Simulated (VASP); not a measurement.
# A single sheet of HgBr2 in VASP, part 2 of 2

How does a single sheet of HgBr2 behave as a surface?

VASP 6.6.1; r2SCAN; plane waves and PAW (Br, Hg).

So far. Step 2 (Relaxing the slab): The run ended after 12 ionic steps, 0.036 eV below its first step, once the forces on the free atoms met EDIFFG = -0.03.

### Step 3. Potential and states of the slab

A static run writes the electrostatic potential without exchange and correlation (LVHAR), which is flat in the vacuum and gives the level to count from. The dipole correction cancels the field that unlike faces would set up across the vacuum.

INCAR reads:

```
SYSTEM = HgBr2
PREC = Normal
ENCUT = 300
EDIFF = 1E-06
NELM = 120
ISMEAR = 0
SIGMA = 0.05
LREAL = .FALSE.
ALGO = Normal
METAGGA = R2SCAN
LASPH = .TRUE.
NBANDS = 61
LORBIT = 11
LWAVE = .FALSE.
LCHARG = .TRUE.
IDIPOL = 3
LDIPOL = .TRUE.
DIPOL = 0.5 0.5 0.5
LVHAR = .TRUE.
LVACPOTAV = .TRUE.
LELF = .TRUE.
NEDOS = 1500
```

POSCAR reads:

```
HgBr2
1.0
    7.1838422870      0.0000000000      0.0000000000
   -3.5919211430      6.2213899170      0.0000000000
    0.0000000000      0.0000000000     18.1686489108
Br Hg
6 3
Direct
    0.0001914513      0.6664697492      0.5855856277
    0.6662782989      0.9998085487      0.5855856277
    0.3335302508      0.3337217011      0.5855856277
    0.9995301938      0.3327169289      0.4144303031
    0.6672830711      0.6668132638      0.4144303031
    0.3331867362      0.0004698062      0.4144303031
    0.6666666670      0.3333333330      0.4995910440
    0.3333333330      0.6666666670      0.4999512481
    0.0000000000      0.0000000000      0.5003060185
```

KPOINTS reads:

```
Automatic mesh
0
Gamma
6 6 1
0 0 0
```

KPOINTS_OPT reads:

```
Line mode
14
Line-mode
Reciprocal
  0.00000000   0.00000000   0.00000000 GAMMA
  0.50000000   0.00000000   0.00000000 M

  0.50000000   0.00000000   0.00000000 M
  0.33333333   0.33333333   0.00000000 K

  0.33333333   0.33333333   0.00000000 K
  0.00000000   0.00000000   0.00000000 GAMMA
```

PAW data sets: Br and Hg (PBE family, release 64).

Launch:

```console
> mpirun -np 4 vasp_std
```

The log of the run:

```text
[banner, memory and clock lines left out]
running    4 mpi-ranks, on    1 nodes
 distrk:  each k-point on    4 cores,    1 groups
 distr:  one band on    1 cores,    4 groups

 POSCAR found type information on POSCAR BrHg
 POSCAR found :  2 types and       9 ions
 [... a notice as in an earlier step ...]

 LDA part: xc-table for (None), standard interpolation
|                                                                             |
|           W    W    AA    RRRRR   N    N  II  N    N   GGGG   !!!           |
|           W    W   A  A   R    R  NN   N  II  NN   N  G    G  !!!           |
|           W    W  A    A  R    R  N N  N  II  N N  N  G       !!!           |
|           W WW W  AAAAAA  RRRRR   N  N N  II  N  N N  G  GGG   !            |
|           WW  WW  A    A  R   R   N   NN  II  N   NN  G    G                |
|           W    W  A    A  R    R  N    N  II  N    N   GGGG   !!!           |
|                                                                             |
|     The number of bands has been changed from the values supplied in        |
|     The orbitals not found in the WAVECAR file will be initialized with     |
|     random numbers, which is usually adequate. For correlated               |
|     calculations, however, you should redo the groundstate calculation.     |
|     I found NBANDS = 61. Now, NBANDS = 64.                                  |
|                                                                             |

 POSCAR, INCAR and KPOINTS ok, starting setup
 FFT: planning ... GRIDC
 FFT: planning ... GRID_SOFT
 FFT: planning ... GRID
 WAVECAR not read
 entering main loop
       N       E                     dE             d eps       ncg     rms          rms(c)
DAV:   1     0.290146755157E+03    0.29015E+03   -0.20796E+04  1056   0.599E+02
DAV:   2    -0.193260472698E+03   -0.48341E+03   -0.45963E+03  1368   0.180E+02
DAV:   3    -0.253101568840E+03   -0.59841E+02   -0.59133E+02  1224   0.640E+01
DAV:   4    -0.254233772048E+03   -0.11322E+01   -0.11296E+01  1264   0.100E+01
DAV:   5    -0.254245764859E+03   -0.11993E-01   -0.11991E-01  1232   0.989E-01    0.119E+01
DAV:   6    -0.232117298066E+03    0.22128E+02   -0.11016E+01  1168   0.231E+01    0.169E+01
DAV:   7    -0.232183087988E+03   -0.65790E-01   -0.94398E-01  1216   0.361E+00    0.169E+01
DAV:   8    -0.232345666768E+03   -0.16258E+00   -0.10938E-01  1080   0.173E+00    0.192E+01
DAV:   9    -0.232513382109E+03   -0.16772E+00   -0.35730E+00  1128   0.885E+00    0.134E+01
DAV:  10    -0.232215219703E+03    0.29816E+00   -0.62951E-01  1040   0.480E+00    0.105E+01
DAV:  11    -0.232187596675E+03    0.27623E-01   -0.46180E-02  1128   0.708E-01    0.921E+00
DAV:  12    -0.232196124431E+03   -0.85278E-02   -0.19713E-03  1112   0.226E-01    0.966E+00
DAV:  13    -0.232176308777E+03    0.19816E-01   -0.81371E-03  1088   0.496E-01    0.815E+00
DAV:  14    -0.232124221980E+03    0.52087E-01   -0.19515E-01  1160   0.235E+00    0.206E+00
DAV:  15    -0.232129248409E+03   -0.50264E-02   -0.24845E-02  1216   0.575E-01    0.224E+00
DAV:  16    -0.232128591489E+03    0.65692E-03   -0.54979E-04  1104   0.135E-01    0.199E+00
DAV:  17    -0.232126089179E+03    0.25023E-02   -0.41252E-02  1192   0.104E+00    0.774E-01
DAV:  18    -0.232126162886E+03   -0.73708E-04   -0.53559E-03  1144   0.350E-01    0.236E-01
DAV:  19    -0.232126712397E+03   -0.54951E-03   -0.45100E-04  1096   0.826E-02    0.589E-02
DAV:  20    -0.232126994251E+03   -0.28185E-03   -0.20211E-04  1136   0.783E-02    0.138E-01
DAV:  21    -0.232127063085E+03   -0.68834E-04   -0.53332E-05  1144   0.447E-02    0.770E-02
DAV:  22    -0.232127058984E+03    0.41010E-05   -0.39426E-05  1136   0.351E-02    0.359E-02
DAV:  23    -0.232127079035E+03   -0.20051E-04   -0.12355E-05  1096   0.165E-02    0.100E-02
DAV:  24    -0.232127087096E+03   -0.80612E-05   -0.37556E-06   976   0.885E-03    0.131E-02
DAV:  25    -0.232127097297E+03   -0.10200E-04   -0.28380E-06   944   0.793E-03    0.278E-02
DAV:  26    -0.232127093151E+03    0.41455E-05   -0.18676E-06   864   0.801E-03    0.155E-02
DAV:  27    -0.232127098199E+03   -0.50477E-05   -0.22331E-06   864   0.766E-03    0.104E-03
DAV:  28    -0.232127091145E+03    0.70539E-05   -0.10040E-06   800   0.506E-03    0.425E-03
DAV:  29    -0.232127091861E+03   -0.71581E-06   -0.45004E-07   792   0.361E-03
|                                                                             |
|           W    W    AA    RRRRR   N    N  II  N    N   GGGG   !!!           |
|           W    W   A  A   R    R  NN   N  II  NN   N  G    G  !!!           |
|           W    W  A    A  R    R  N N  N  II  N N  N  G       !!!           |
|           W WW W  AAAAAA  RRRRR   N  N N  II  N  N N  G  GGG   !            |
|           WW  WW  A    A  R   R   N   NN  II  N   NN  G    G                |
|           W    W  A    A  R    R  N    N  II  N    N   GGGG   !!!           |
|                                                                             |
|     Did not find any points to average over, which means that no vacuum     |
|     field-free region was found. Please increase the size of  your cell     |
|     in the dimension of the dipole correction to obtain accurate            |
|     workfunction values.                                                    |
|                                                                             |

   1 F= -.23212709E+03 E0= -.23212709E+03  d E =-.727893E-11
 Start KPOINTS_OPT (optional k-point list driver)
k-point batch [1-8\42]
       N       E                     dE             ncg
DAV:   1    -0.178480789167E+04   -0.35540E+04     1056
DAV:   2    -0.574848235726E+04   -0.39637E+04     1328
DAV:   3    -0.621117846322E+04   -0.46270E+03     1216
DAV:   4    -0.621933220861E+04   -0.81537E+01     1256
DAV:   5    -0.621940940694E+04   -0.77198E-01     1224
DAV:   6    -0.621941067937E+04   -0.12724E-02     1248
DAV:   7    -0.621941070832E+04   -0.28946E-04     1224
DAV:   8    -0.621941070903E+04   -0.71041E-06     1008
[...]
k-point batch [41-42\42]
       N       E                     dE             ncg
DAV:   1     0.153205006191E+04   -0.87649E+03      272
DAV:   2     0.605503516994E+03   -0.92655E+03      344
DAV:   3     0.500651255806E+03   -0.10485E+03      304
DAV:   4     0.498943174033E+03   -0.17081E+01      336
DAV:   5     0.498926885351E+03   -0.16289E-01      288
DAV:   6     0.498926624541E+03   -0.26081E-03      320
DAV:   7     0.498926618687E+03   -0.58533E-05      296
DAV:   8     0.498926618544E+03   -0.14283E-06      256
```

It took 6.8 min on 4 MPI ranks of Intel Xeon Platinum 8259CL at 2.50GHz (Skylake/Cascade Lake), shared host; peak memory 0.9 GiB; 27 min of CPU time.

Parts of OUTCAR (step 3):

```text
The static configuration has the point symmetry C_3 .

 Found      8 irreducible k-points:

   k-points           NKPTS =      8   k-points in BZ     NKDIM =      8   number of bands    NBANDS=     64

   NELECT =      78.0000    total number of electrons

 dipolmoment           0.000000      0.000000      0.001366 electrons x Angstroem

 E-fermi :  -4.8784

 k-point     1 :       0.0000    0.0000    0.0000
  band No.  band energies     occupation
    ...
     35      -5.4399      2.00000
     36      -5.4373      2.00000
     37      -5.4373      2.00000
     38      -5.0974      2.00000
     39      -5.0974      2.00000
     40      -2.6561      0.00000
     41      -1.8674      0.00000
     42      -1.8629      0.00000
     43       0.5818      0.00000
     44       2.2475      0.00000
    ...

 k-point     2 :       0.1667   -0.0000    0.0000
  band No.  band energies     occupation
    ...
     35      -5.4745      2.00000
     36      -5.3520      2.00000
     37      -5.3365      2.00000
     38      -5.2912      2.00000
     39      -5.1307      2.00000
     40      -2.4559      0.00000
     41      -1.9499      0.00000
     42      -1.9016      0.00000
     43       0.9037      0.00000
     44       2.2378      0.00000
    ...

  Total       -2.0188403     -2.0188403     -0.4771762      0.0000003      0.0000000      0.0000000
  in kB       -3.9833247     -3.9833247     -0.9415048      0.0000007      0.0000000      0.0000000
  external PRESSURE =      -2.9693847 kB  Pullay stress =       0.0000000 kB

 POSITION                                       TOTAL-FORCE (eV/Angst)
 -----------------------------------------------------------------------------------
     -2.39253      4.14637     10.63930        -0.003795     -0.001203     -0.006982
      1.19520      6.22020     10.63930         0.000855      0.003888     -0.006982
      1.19733      2.07621     10.63930         0.002939     -0.002685     -0.006982
      5.98537      2.06996      7.52964         0.008571      0.009227      0.000387
      2.39852      4.14851      7.52964        -0.012276      0.002809      0.000387
      2.39187      0.00292      7.52964         0.003706     -0.012036      0.000387
      3.59192      2.07380      9.07689        -0.000000     -0.000000      0.014005
     -0.00000      4.14759      9.08344        -0.000000     -0.000000     -0.001069
      0.00000      0.00000      9.08988        -0.000000     -0.000000      0.006849
 -----------------------------------------------------------------------------------
    total drift:                               -0.000008      0.000015     -0.000068

  FREE ENERGIE OF THE ION-ELECTRON SYSTEM (eV)
  ---------------------------------------------------
  free  energy   TOTEN  =      -232.1270918607 eV

  energy  without entropy=     -232.1270918607  energy(sigma->0) =     -232.12709186

 vacuum level on the upper side and lower side of the slab         2.293         2.287

 total charge
# of ion       s       p       d       tot
------------------------------------------
    1        1.615   3.216   0.014   4.845
    2        1.615   3.216   0.014   4.845
    3        1.615   3.216   0.014   4.845
    4        1.615   3.216   0.014   4.845
    5        1.615   3.216   0.014   4.845
    6        1.615   3.216   0.014   4.845
    7        0.547   0.256   9.460  10.263
    8        0.547   0.255   9.460  10.262
    9        0.547   0.256   9.460  10.263
--------------------------------------------------
tot         11.331  20.064  28.464  59.860

[... 6 parts as in an earlier step ...]

[... 6 further parts left out ...]
```

Within 0.02 Å the cell has space group P-3m1; at a tight tolerance a small distortion makes it P3.

This step gave:

```
electronic cycles                                 : 29
Fermi energy                                      : -4.878 eV
least gap on mesh and path                        : 2.441 eV
least direct gap on mesh and path                 : 2.441 eV
dipole moment                                     : 0, 0, 0.001366 e·Å
vacuum levels                                     : 2.293, 2.287 eV
ionisation potentials of the upper and lower face : 7.390, 7.384 eV
electron affinities of the upper and lower face   : 4.949, 4.943 eV
```

Electronic bands along the path, in eV, zero at the valence-band top; v1 is the highest filled band, c1 the lowest empty one:

| point | v4 | v3 | v2 | v1 | c1 | c2 | c3 | c4 |
| --- | --- | --- | --- | --- | --- | --- | --- | --- |
| Γ | -0.34 | -0.34 | 0.00 | 0.00 | 2.44 | 3.23 | 3.23 | 5.68 |
| 0.54 of the way | -0.29 | -0.23 | -0.21 | -0.10 | 2.86 | 3.01 | 3.17 | 6.42 |
| M | -0.31 | -0.31 | -0.22 | -0.08 | 2.77 | 3.13 | 3.14 | 6.54 |
| 0.46 of the way | -0.25 | -0.18 | -0.17 | -0.08 | 2.82 | 3.08 | 3.08 | 6.55 |
| K | -0.36 | -0.08 | -0.08 | -0.08 | 2.96 | 2.97 | 2.97 | 6.55 |
| 0.46 of the way | -0.35 | -0.20 | -0.20 | -0.05 | 2.93 | 3.05 | 3.05 | 6.48 |
| Γ | -0.34 | -0.34 | 0.00 | 0.00 | 2.44 | 3.23 | 3.23 | 5.68 |

Of the projections kept (Br, Hg), the largest for each band there; the rest of the weight can lie on other orbitals:

| point | v4 | v3 | v2 | v1 | c1 | c2 | c3 | c4 |
| --- | --- | --- | --- | --- | --- | --- | --- | --- |
| Γ | Br 0.84 | Br 0.84 | Br 0.82 | Br 0.82 | Br 0.50 | Hg 0.51 | Hg 0.52 | Hg 0.61 |
| M | Br 0.87 | Br 0.87 | Br 0.84 | Br 0.83 | Hg 0.57 | Br 0.50 | Br 0.50 | Br 0.50 |
| K | Br 0.86 | Br 0.84 | Br 0.84 | Br 0.84 | Hg 0.53 | Hg 0.53 | Hg 0.53 | Hg 0.54 |
| Γ | Br 0.84 | Br 0.84 | Br 0.82 | Br 0.82 | Br 0.50 | Hg 0.51 | Hg 0.52 | Hg 0.61 |

The density of states has structure finer than the step of the table below, so its rows give means over 1 eV, whole bins alone (the curve runs from -12.0 to 10.3 eV). Peaks (eV: height): total -5.6: 51.2, -5.1: 60.5, -0.2: 33.5, 9.7: 27.5; Br s -5.3: 0.488, 6.7: 0.721, 6.9: 0.308, 7.2: 0.429; Br p -1.6: 9.57, -1.3: 9.71, -0.8: 6.82, -0.2: 19.6; Hg s -3.8: 4.45, 3.1: 7.03; Hg p 6.7: 2.07, 7.9: 1.52, 8.3: 2.06, 9.0: 3.76.

Means over bins of 0.091 eV. The density of states by energy, zero at the valence-band top; means over each step; values in states/eV/cell:

| energy (eV) | total | Br s | Br p | Hg s | Hg p | Hg d |
| --- | --- | --- | --- | --- | --- | --- |
| -7 | 0 | 0 | 0 | 0 | 0 | 0 |
| -6 | 7.89 | 0.0198 | 0.453 | 0.0177 | 0.00370 | 6.49 |
| -5 | 22.0 | 0.0982 | 0.559 | 0.0781 | 0.0113 | 19.3 |
| -4 | 4.79 | 0.0813 | 1.29 | 1.19 | 6.6e-4 | 0.472 |
| -3 | 2.04 | 0.0559 | 0.723 | 0.276 | 0.0475 | 0.126 |
| -2 | 8.80 | 0.0249 | 4.45 | 0.00749 | 0.402 | 0.339 |
| -1 | 8.85 | 0.0143 | 5.13 | 0.00452 | 0.247 | 0.224 |
| 0 | 11.4 | 0.0103 | 6.65 | 0.00234 | 0.00849 | 1.26 |
| 1 | 0 | 0 | 0 | 0 | 0 | 0 |
| 2 | 0.0494 | 0.00356 | 0.0126 | 0.0153 | 0 | 6.2e-4 |
| 3 | 5.94 | 0.103 | 1.87 | 2.17 | 0.00548 | 0.0349 |
| 4 | 0 | 0 | 0 | 0 | 0 | 0 |
| 5 | 1.7e-4 | 1.1e-5 | 0 | 0 | 3.0e-5 | 0 |
| 6 | 0.819 | 0.0527 | 0.0272 | 5.0e-4 | 0.141 | 0.00145 |
| 7 | 5.52 | 0.259 | 0.297 | 0.0222 | 0.804 | 0.00902 |
| 8 | 9.13 | 0.145 | 0.499 | 0.0138 | 1.02 | 0.0315 |
| 9 | 14.3 | 0.0257 | 0.923 | 0.00904 | 1.88 | 0.156 |

Zero at the Fermi level. The planar average of the electrostatic potential by height:

height (Å), planar average of the electrostatic potential (eV) and a bar from the least value:
```
      0.0       7.17 ##############################
      0.5       7.17 ##############################
      1.0       7.17 ##############################
      1.5       7.17 ##############################
      2.0       7.17 ##############################
      2.5       7.17 ##############################
      3.0       7.17 ##############################
      3.5       7.17 ##############################
      4.0       7.17 ##############################
      4.5       7.16 ##############################
      5.0       7.16 ##############################
      5.5       7.11 ##############################
      6.0       6.88 #############################
      6.5       5.76 ##########################
      7.0       0.23 ###########
      7.5      -3.54 
      8.0      -2.60 ###
      8.5       0.02 ##########
      9.0      -0.96 ########
      9.5      -0.36 #########
     10.0      -1.28 #######
     10.5      -3.68 
     11.0      -1.78 #####
     11.5       4.68 #######################
     12.0       6.68 #############################
     12.5       7.08 ##############################
     13.0       7.15 ##############################
     13.5       7.17 ##############################
     14.0       7.17 ##############################
     14.5       7.17 ##############################
     15.0       7.17 ##############################
     15.5       7.17 ##############################
     16.0       7.17 ##############################
     16.5       7.17 ##############################
     17.0       7.17 ##############################
     17.5       7.17 ##############################
     18.0       7.17 ##############################
```

Density of states in the PAW spheres, an atom over height of the layer and energy from the Fermi level.

Ten even steps from '0' (0.00 states/eV) to '9' (2.40 states/eV), each cell a mean:
```
000
000
000
626
939
202
303
202
515
515
202
212
101
000
000
000
010
252
131
000
000
000
```
Columns: height of the layer (Å) from 7.5 to 10.6; rows upwards: energy from the Fermi level (eV) from -4.9 to 0.5.

ELF in the ca plane at fractional y = 0.000, with atoms of Br and Hg within 0.2 Å of it. It is the smooth field of the valence electrons, not physical close to the nuclei.

Ten even steps from '0' (0.00) to '9' (0.90), each cell a mean:
```
00000000000000000012300131000000000000000000
00000000000000000001332322221000000000000000
00000000000000000000122246776310000000000000
00000000000000000000011589998631000000000000
00000000000000000000004898899852000000000000
00000000000000000000015896699853000000000000
00000000000000000000003898899742000000000000
00000000000000124554101589998631000000000000
00000000000001368888620157775310000000000000
00000000000002589999851012221000000000000000
00000000000124699868972000000000000000000000
00000000000013699868972000000000000000000000
00000000000213589999851000000000000000000000
00000000000001368997421110000000000000000000
00000000000000124543233321000000000000000000
00000000000000000112311231000000000000000000
00000000000010000013203132000000000000000000
```
Columns run along c (18.2 Å), rows up along a (7.2 Å). Atoms in or near the plane, at fractional coordinates: Br at (0.59, 0.67), Br at (0.41, 0.33), Hg at (0.50, 0.00).

Valence density in the ca plane at fractional y = 0.000, with atoms of Br and Hg within 0.2 Å of it. It is the smooth field of the valence electrons, not physical close to the nuclei.

Values in e/Å³, 9 rows by 16 columns, each cell a mean:
```
0.0 0.0 0.0 0.0 0.0 0.0 0.0 1.5 2.1 0.1 0.0 0.0 0.0 0.0 0.0 0.0
0.0 0.0 0.0 0.0 0.0 0.0 0.0 0.2 0.3 0.5 0.1 0.0 0.0 0.0 0.0 0.0
0.0 0.0 0.0 0.0 0.0 0.0 0.0 0.0 0.5 0.7 0.4 0.0 0.0 0.0 0.0 0.0
0.0 0.0 0.0 0.0 0.0 0.0 0.0 0.0 0.4 0.9 0.3 0.0 0.0 0.0 0.0 0.0
0.0 0.0 0.0 0.0 0.0 0.1 0.4 0.2 0.1 0.2 0.1 0.0 0.0 0.0 0.0 0.0
0.0 0.0 0.0 0.0 0.0 0.2 0.7 0.6 0.0 0.0 0.0 0.0 0.0 0.0 0.0 0.0
0.0 0.0 0.0 0.0 0.0 0.2 0.9 0.6 0.1 0.0 0.0 0.0 0.0 0.0 0.0 0.0
0.0 0.0 0.0 0.0 0.0 0.0 0.2 0.4 0.4 0.0 0.0 0.0 0.0 0.0 0.0 0.0
0.0 0.0 0.0 0.0 0.0 0.0 0.1 2.0 2.7 0.1 0.0 0.0 0.0 0.0 0.0 0.0
```
Columns run along c (18.2 Å), rows up along a (7.2 Å). Atoms in or near the plane, at fractional coordinates: Br at (0.59, 0.67), Br at (0.41, 0.33), Hg at (0.50, 0.00).

Electrostatic potential energy in the ca plane at fractional y = 0.000, with atoms of Br and Hg within 0.2 Å of it. With pseudopotentials it is smooth inside the atoms' cores, unlike the true potential.

Values in eV, 9 rows by 16 columns, each cell a mean:
```
  2   2   2   2   2   2   0 -15 -18  -1   2   2   2   2   2   2
  2   2   2   2   2   2   1  -3  -5  -8   1   2   2   2   2   2
  2   2   2   2   2   2   2   1 -10 -31  -6   2   2   2   2   2
  2   2   2   2   2   2   1   1  -7 -29  -5   2   2   2   2   2
  2   2   2   2   2   1  -7  -2   0  -2   1   2   2   2   2   2
  2   2   2   2   2  -2 -30 -15   1   2   2   2   2   2   2   2
  2   2   2   2   2  -1 -28 -13   0   1   2   2   2   2   2   2
  2   2   2   2   2   2  -2  -6  -7   0   2   2   2   2   2   2
  2   2   2   2   2   2   0 -17 -21  -2   2   2   2   2   2   2
```
Columns run along c (18.2 Å; values clipped at the 3rd and 97th percentile), rows up along a (7.2 Å). Atoms in or near the plane, at fractional coordinates: Br at (0.59, 0.67), Br at (0.41, 0.33), Hg at (0.50, 0.00).

The map of layer states is cut here 0.5 eV above the Fermi level, so it leaves out the states above that, and it starts at -5 eV, leaving out a taller peak below that would set the scale.

The vacuum level lies 7.39 eV above the highest filled level at the upper face; both faces agree, as the slab has next to no dipole.

The program found no field-free point at its default tolerance, but its printed level agrees with the flat part of the planar average.

### Step 4. Putting the energies together

This step: slab, r2SCAN; plane waves and PAW (VASP 6.6.1).

Derived from the runs above.

This step gave:

```
ionisation potential at the upper face : 7.390 eV
```

### Step 5. Results

```json
{"ionisation potential of the clean slab": "7.39 eV"}
```

The ionisation potential is 7.39 eV at both faces. The atom that ends on top (Br) moved inwards by 0.03 Å, counted from the mean of all atoms. Semilocal band edges put the ionisation potential too low and the gap too small. Spin-orbit coupling is left out, which matters for the heavy elements here. The cell in the plane was kept as given and was not relaxed here. The slab has a gap, so the level below the vacuum is counted from the highest filled level.

[Lines on the potential files, build, host, timing and source positions are cut from VASP's logs without a mark.]

[Logs are printed without paths, hosts, clocks, repeated set-up lines and the standing remarks that a program may print on its own settings, such as how far it seeks lower states.]

[Hosts, paths, dates, database ids (printed as entryN), source tags and the programs' standing remarks are cut or masked in the printed files.]

[Runs that stopped without an error message from VASP are left out.]

[In band tables of VASP the shares of atoms and orbitals are scaled to a sum of 1 inside the atoms' spheres.]
